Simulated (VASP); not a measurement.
# CaC2 (C2/m) in VASP: single point with PBEsol

Aim: the single point of CaC2 with PBEsol.

Everything below comes from runs of VASP 6.6.1. Logs are shortened: lines on timing, memory, paths and dates and some standing lists are left out, and cuts for length are marked.

### 1 The cell of the first run

It takes space group C2/m (No. 12, monoclinic). The conventional cell has a = 7.081 Å, b = 3.777 Å, c = 7.332 Å, α = 90.00°, β = 106.89°, γ = 90.00°. Within 3.3 Å of Ca (site symmetry m) lie 9 C at 2.54 to 2.89 Å. Within 1.7 Å of C (site symmetry m) lie 1 C at 1.26 Å. C (site symmetry m) has 1 C at 1.26 Å within 1.7 Å.

### 2 Single point, PBEsol (atoms displaced along a vibrational mode, then relaxed in part)

INCAR reads:

```
  PREC = Accurate
  ENCUT = 600
  EDIFF = 1E-6
  ISMEAR = 0
  SIGMA = 0.05
  LREAL = F
  LASPH = T
  NELM = 120
  ALGO = Normal
  ISIF = 2
  LWAVE = F
  LCHARG = T
  GGA = PS
  LELF = T
  LVHAR = T
  NBANDS = 27
  GGA_COMPAT = F
```

KPOINTS reads:

```
regular mesh
0
Gamma
  8 8 4
```

POSCAR reads:

```
CaC2
1.0
    3.7771165512      0.0000000000      0.0000000000
   -1.8885582756     -1.1135080342     -3.3607379455
    0.0000000000      7.3299976860     -0.1839425885
Ca C
2 4
Direct
    0.5491936649      0.0983873298      0.5034596888
   -0.0491936649     -0.0983873298     -0.0034596888
    0.2004929921      0.4009859842      0.8086930293
    0.6697317530      0.3394635060      0.1846239972
    0.2995070079      0.5990140158      0.6913069707
    0.8302682470      0.6605364940      0.3153760028
```

Potentials or basis: VASP PAW PBE potentials, release 64 (Ca_sv, C).

On the command line:

```
$ cat potpaw_PBE.64/Ca_sv/POTCAR potpaw_PBE.64/C/POTCAR > POTCAR
$ mpirun -np 1 vasp_std > vasp.out
```

OUTCAR:

```text
PREC = Accurate
   ENCUT = 600
   EDIFF = 1E-6
   ISMEAR = 0
   LREAL = F
   LASPH = T
   NELM = 120
   ISIF = 2
   GGA = PS

 ion  position               nearest neighbor table
   1  0.549  0.098  0.503-   5 2.54   6 2.57   6 2.57
   2  0.951  0.902  0.997-   3 2.54   4 2.57   4 2.57
   3  0.200  0.401  0.809-   5 1.26   2 2.54
   4  0.670  0.339  0.185-   6 1.26   2 2.57   2 2.57
   5  0.300  0.599  0.691-   3 1.26   1 2.54
   6  0.830  0.661  0.315-   4 1.26   1 2.57   1 2.57

  LATTYP: Found a base centered monoclinic cell.
 ALAT       =     7.0808077733
 B/A-ratio  =     0.5334301780
 C/A-ratio  =     1.0355181966
 COS(beta)  =    -0.2906019051

  Lattice vectors:

 A1 = (   1.8885582756,  -1.1135080342,  -3.3607379455)
 A2 = (  -1.8885582756,  -1.1135080342,  -3.3607379455)
 A3 = (   0.0000000000,   7.3299976860,  -0.1839425885)

Analysis of symmetry for initial positions (statically):
=====================================================================
 Subroutine PRICEL returns:
 Original cell was already a primitive cell.

 Routine SETGRP: Setting up the symmetry group for a
 base centered monoclinic supercell.

 Subroutine GETGRP returns: Found  4 space group operations
 (whereof  2 operations were pure point group operations)
 out of a pool of  4 trial point group operations.

The static configuration has the point symmetry C_1h.
 The point group associated with its full space group is C_2h.

Analysis of symmetry for dynamics (positions and initial velocities):
=====================================================================
 Subroutine PRICEL returns:
 Original cell was already a primitive cell.

 Routine SETGRP: Setting up the symmetry group for a
 base centered monoclinic supercell.

 Subroutine GETGRP returns: Found  4 space group operations
 (whereof  2 operations were pure point group operations)
 out of a pool of  4 trial point group operations.

The dynamic configuration has the point symmetry C_1h.
 The point group associated with its full space group is C_2h.

 Subroutine INISYM returns: Found  4 space group operations
 (whereof  2 operations are pure point group operations),
 and found     1 'primitive' translations

----------------------------------------------------------------------------------------

                                     Primitive cell

  volume of cell :      93.8199

  direct lattice vectors                    reciprocal lattice vectors
     3.777116551  0.000000000  0.000000000     0.264752222 -0.003702694 -0.147550041
    -1.888558276 -1.113508034 -3.360737945     0.000000000 -0.007405387 -0.295100081
     0.000000000  7.329997686 -0.183942589     0.000000000  0.135300731 -0.044828979

  length of vectors
     3.777116551  4.012619100  7.332305296     0.303114605  0.295192984  0.142533943

  position of ions in fractional coordinates (direct lattice)
     0.549193665  0.098387330  0.503459689
     0.950806335  0.901612670  0.996540311
     0.200492992  0.400985984  0.808693029
     0.669731753  0.339463506  0.184623997
     0.299507008  0.599014016  0.691306971
     0.830268247  0.660536494  0.315376003

  ion indices of the primitive-cell ions
   primitive index   ion index
                 1           1
                 2           2
                 3           3
                 4           4
                 5           5
                 6           6

----------------------------------------------------------------------------------------

 KPOINTS: regular mesh

Automatic generation of k-mesh.
 Grid dimensions read from file:
 generate k-points for:    8    8    4

 Generating k-lattice:

  Cartesian coordinates                     Fractional coordinates (reciprocal lattice)
     0.033094028 -0.000462837 -0.018443755     0.125000000  0.000000000  0.000000000
     0.000000000 -0.000925673 -0.036887510     0.000000000  0.125000000  0.000000000
     0.000000000  0.033825183 -0.011207245     0.000000000  0.000000000  0.250000000

  Length of vectors
     0.037889326  0.036899123  0.035633486

  Shift w.r.t. Gamma in fractional coordinates (k-lattice)
     0.000000000  0.000000000  0.000000000

 Subroutine IBZKPT returns following result:
 ===========================================

 Found     78 irreducible k-points:

 Following reciprocal coordinates:
            Coordinates               Weight
  0.000000  0.000000  0.000000      1.000000
  0.125000  0.000000 -0.000000      4.000000
  0.250000  0.000000 -0.000000      4.000000
  0.375000  0.000000 -0.000000      4.000000
  0.500000  0.000000 -0.000000      2.000000
  0.000000  0.125000 -0.000000      2.000000
[... 16 lines left out ...]
  0.125000 -0.000000  0.250000      4.000000
  0.250000  0.000000  0.250000      4.000000
 [... further k-points ...]
   k-points           NKPTS =     78   k-points in BZ     NKDIM =     78   number of bands    NBANDS=     27
   number of dos      NEDOS =    301   number of ions     NIONS =      6
   total plane-waves  NPLWV =  57600
   dimension x,y,z NGX =    30 NGY =   32 NGZ =   60
   dimension x,y,z NGXF=    60 NGYF=   64 NGZF=  120
   ions per type =               2   4
   NGX,Y,Z   is equivalent  to a cutoff of  13.20, 13.26, 13.60 a.u.
   NGXF,Y,Z  is equivalent  to a cutoff of  26.41, 26.52, 27.21 a.u.
 SYSTEM =  unknown system
   PREC   = accura    normal or accurate (medium, high low for compatibility)
   ISTART =      0    job   : 0-new  1-cont  2-samecut
   ICHARG =      2    charge: 1-file 2-atom 10-const
   ISPIN  =      1    spin polarized calculation?
   LNONCOLLINEAR =      F non collinear calculations
   LSORBIT =      F    spin-orbit coupling
   LASPH  =      T    aspherical Exc in radial PAW
   ENCUT  =  600.0 eV  44.10 Ry    6.64 a.u.   7.54  8.01 14.64*2*pi/ulx,y,z
   NELM   =    120;   NELMIN=  2; NELMDL= -5     # of ELM steps
   EDIFF  = 0.1E-05   stopping-criterion for ELM
   LREAL  =      F    real-space projection
   EDIFFG = 0.1E-04   stopping-criterion for IOM
   NSW    =      0    number of steps for IOM
   IBRION =     -1    ionic relax: 0-MD 1-quasi-New 2-CG
   NFREE  =      0    steps in history (QN), initial steepest desc. (CG)
   ISIF   =      2    stress and relaxation
   ISYM   =      2    0-nonsym 1-usesym 2-fastsym
   POTIM  = 0.5000    time-step for ionic-motion
   TEBEG  =    0.0;   TEEND  =   0.0 temperature during run
   PSTRESS=    0.0 pullay stress
   NELECT =      36.0000    total number of electrons
   NUPDOWN=      -1.0000    fix difference up-down
   EMIN   =  10.00;   EMAX   =-10.00  energy-range for DOS
   EFERMI =   0.00;   METHOD = LEGACY
   ISMEAR =     0;   SIGMA  =   0.05  broadening in eV -4-tet -1-fermi 0-gaus
   EFERMI_NEDOS =   21; number of points for ismear=-14 and -15
   IALGO  =     38    algorithm
   IMIX   =      4    mixing-type and parameters
     AMIX     =   0.40;   BMIX     =  1.00
     AMIX_MAG =   1.60;   BMIX_MAG =  1.00
  volume/ion in A,a.u.               =      15.64       105.52
  Fermi-wavevector in a.u.,A,eV,Ry     =   1.189627  2.248068 19.255124  1.415212
  Thomas-Fermi vector in A             =   2.325730
   LORBIT       =      0    0 simple, 1 ext, 2 COOP (PROOUT), +10 PAW based schemes
   GGA     = PS    functional components
   LHFCALC =     F    Hartree Fock is set to
   AEXX    =    0.0000 exact exchange contribution
   IVDW    =     0    specifies the selected vdW correction
   LEPSILON=     F    determine dielectric tensor
   LRPA    =     F    only Hartree local field effects (RPA)
 non-spin polarized calculation
 Gauss-broadening in eV      SIGMA  =   0.05
  energy-cutoff  :      600.00
  volume of cell :       93.82
 maximum number of plane-waves:      3158
   NGX = 15   NGY = 15   NGZ = 29

 number of electron      36.0000001 magnetization

 Free energy of the ion-electron system (eV)
  ---------------------------------------------------
  ext. energy  EPLUGINS =         0.00000000
  ---------------------------------------------------
  free energy    TOTEN  =       -42.40267900 eV

  energy without entropy =      -42.40267900  energy(sigma->0) =      -42.40267900

 E-fermi :   1.3219     XC(G=0):  -9.6771

 val. band max:        0.9835130029   @ k =   0.0000  -0.3750   0.2500
 cond. band min:       3.0169613731   @ k =   0.5000   0.0000   0.5000
 fundamental gap:      2.0334483702
 Fermi energy:         1.3219137624

 k-point     1 :       0.0000    0.0000    0.0000
  band No.  band energies     occupation
      1     -37.1129      2.00000
      2     -37.1041      2.00000
      3     -18.3869      2.00000
      4     -18.2275      2.00000
      5     -18.1695      2.00000
      6     -18.1563      2.00000
[... 19 lines left out ...]
     26       7.9091      0.00000
     27       8.0618      0.00000

 k-point     2 :       0.1250    0.0000   -0.0000
  band No.  band energies     occupation
      1     -37.1107      2.00000
      2     -37.1025      2.00000
      3     -18.3735      2.00000
      4     -18.2294      2.00000
      5     -18.1832      2.00000
      6     -18.1786      2.00000
[... 19 lines left out ...]
     26       7.7652      0.00000
     27       8.3730      0.00000

 k-point     3 :       0.2500    0.0000   -0.0000
  band No.  band energies     occupation
      1     -37.1052      2.00000
      2     -37.0987      2.00000
      3     -18.3401      2.00000
      4     -18.2557      2.00000
      5     -18.2405      2.00000
      6     -18.2240      2.00000
[... 594 lines left out ...]
      1     -37.1091      2.00000
      2     -37.1041      2.00000
      3     -18.3456      2.00000
      4     -18.2607      2.00000
      5     -18.1886      2.00000
      6     -18.1729      2.00000
[... 19 lines left out ...]
     26       7.8895      0.00000
     27       8.3248      0.00000

 k-point    24 :       0.2500    0.0000    0.2500
  band No.  band energies     occupation
      1     -37.1036      2.00000
      2     -37.1003      2.00000
      3     -18.3184      2.00000
      4     -18.2755      2.00000
      5     -18.2493      2.00000
      6     -18.2181      2.00000
[... 19 lines left out ...]
     26       8.2763      0.00000
     27       8.6100      0.00000

 [... further k-points ...]

------------------------ aborting loop because EDIFF is reached ----------------------------------------

  FORCE on cell =-STRESS in cart. coord.  units (eV):
  Direction    XX          YY          ZZ          XY          YZ          ZX
  --------------------------------------------------------------------------------------
  -------------------------------------------------------------------------------------
  Total        0.0829930      0.2896004      0.2419315      0.0000000     -0.0005855      0.0000000
  in kB        1.4172848      4.9455530      4.1315040      0.0000000     -0.0099979      0.0000000
  external PRESSURE =       3.4981139 kB  Pullay stress =       0.0000000 kB

 VOLUME and BASIS-vectors are now :
 -----------------------------------------------------------------------------
  energy-cutoff  :      600.00
  volume of cell :       93.82
      direct lattice vectors                 reciprocal lattice vectors
     3.777116551  0.000000000  0.000000000     0.264752222 -0.003702694 -0.147550041
    -1.888558276 -1.113508034 -3.360737945     0.000000000 -0.007405387 -0.295100081
     0.000000000  7.329997686 -0.183942589     0.000000000  0.135300731 -0.044828979

 POSITION                                       TOTAL-FORCE (eV/Angst)
 -----------------------------------------------------------------------------------
      1.88856      3.58080     -0.42326         0.000000      0.002689     -0.001444
      1.88856      6.30069     -3.21339         0.000000     -0.002689      0.001444
      0.00000      5.48122     -1.49636         0.000000      0.106453      0.065506
      1.88856      0.97530     -1.17481         0.000000     -0.058963      0.113573
     -0.00000      4.40027     -2.14029        -0.000000     -0.106453     -0.065506
      1.88856      1.57619     -2.27790         0.000000      0.058963     -0.113573
 -----------------------------------------------------------------------------------
    total drift:                                0.000000      0.000000      0.000000

  FREE ENERGIE OF THE ION-ELECTRON SYSTEM (eV)
  ---------------------------------------------------
  free  energy   TOTEN  =       -42.4026789978 eV

  energy  without entropy=      -42.4026789978  energy(sigma->0) =      -42.40267900
```

Wall time 8.1 min (1 thread of Intel Xeon 8259CL, shared host); peak memory 0.36 GiB.

What came out:

- Free energy: -42.4027 eV
- Pressure: 0.3 GPa
- Largest force: 0.128 eV/Å
- Band gap on the k mesh: 2.03 eV (least direct gap 2.56 eV)

Forces on the atoms (eV/Å):
```
Ca   0.000  0.003 -0.001
Ca   0.000 -0.003  0.001
C    0.000  0.106  0.066
C    0.000 -0.059  0.114
C    0.000 -0.106 -0.066
C    0.000  0.059 -0.114
```

Stress tensor (GPa, compression positive):
```
0.14 0.00 0.00
0.00 0.49 0.00
0.00 0.00 0.41
```

Levels at points of the mesh, in eV from the valence-band top:
| k point | band 15 | band 16 | band 17 | band 18 | band 19 | band 20 | band 21 | band 22 |
| --- | --- | --- | --- | --- | --- | --- | --- | --- |
| (0.00, 0.00, 0.00) | -0.89 | -0.79 | -0.53 | -0.31 | 2.95 | 3.90 | 4.79 | 4.88 |
| (0.50, 0.00, 0.00) | -1.26 | -1.18 | -0.52 | -0.31 | 3.04 | 3.57 | 4.83 | 5.88 |
| (0.00, 0.50, 0.00) | -1.26 | -0.87 | -0.64 | -0.16 | 3.98 | 5.32 | 5.39 | 6.15 |
| (0.00, 0.00, 0.50) | -0.92 | -0.63 | -0.29 | -0.27 | 3.50 | 3.86 | 4.69 | 4.74 |
| (0.50, 0.00, 0.50) | -1.23 | -1.02 | -0.67 | -0.53 | 2.03 | 4.25 | 5.69 | 6.43 |
| (0.00, 0.50, 0.50) | -1.22 | -0.92 | -0.19 | -0.07 | 4.45 | 4.96 | 5.47 | 6.23 |

Caveat: the cell differs from its parent crystal (atoms displaced along a vibrational mode, then relaxed in part); the PAW data sets were made with another functional, which shifts forces and pressure a little. A k mesh can miss the band edges.
